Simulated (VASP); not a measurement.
Write the native input for VASP 6.6.1 that does the following.

```yaml
Task: single point
Functional: PBE
Potentials_or_basis: VASP PAW PBE potentials, release 64 (Pd, F)
Cutoff: 520 eV
k_mesh: 10 × 10 × 1
Occupations: gaussian, width 0.1 eV
Spin: no spin polarisation
Dipole_correction: yes
Further_INCAR_settings: ALGO = Fast; EDIFF = 1e-07; NBANDS = 26
```

The structure of Pd3F lies in POSCAR:

```
Pd3F
1.0
    2.7875943971      0.0000000000      0.0000000000
    0.0000000000      2.7875943971      0.0000000000
    0.0000000000      0.0000000000     19.3873314266
Pd F
3 1
Direct
    0.5000000000      0.5000000000      0.2063202981
    0.0000000000      0.0000000000      0.3065748038
    0.5000000000      0.5000000000      0.4068291429
    0.5000000000      1.0000000000      0.4839845005
```

The cell isn't the ideal one: F over (0/6, 3/6) of the surface cell, its height relaxed.

One way to write it, as run:

INCAR

```
SYSTEM = Pd3F
ALGO = Fast ; DIPOL = 0.5 0.5 0.351
EDIFF = 1E-7 ; ENCUT = 520
GGA = PE ; IDIPOL = 3
ISIF = 2 ; ISMEAR = 0
LASPH = .TRUE. ; LCHARG = .FALSE.
LDIPOL = .TRUE. ; LREAL = .FALSE.
LWAVE = .FALSE. ; NBANDS = 26
NELM = 60 ; PREC = Accurate
SIGMA = 0.1
```

KPOINTS

```
k-points
0
G
  10 10 1
  0 0 0
```

Potentials or basis: VASP PAW PBE potentials, release 64 (Pd, F).

Run with:

```bash
$ cat potpaw_PBE.64/Pd/POTCAR potpaw_PBE.64/F/POTCAR > POTCAR
$ mpirun -np 1 vasp_std > vasp.out
```

Results of the run:

```yaml
Largest_force: 0.051 eV/Å
Band_gap_on_the_k_mesh: none (metal or under the smearing width)
```

Caveat: an odd number of electrons without spin polarisation forces a metal; a magnetic or distorted state may lie lower.

Wall time 2.8 min on 1 thread of Intel(R) Xeon(R) 6975P-C (Granite Rapids) (shared host), peak memory 0.35 GiB.
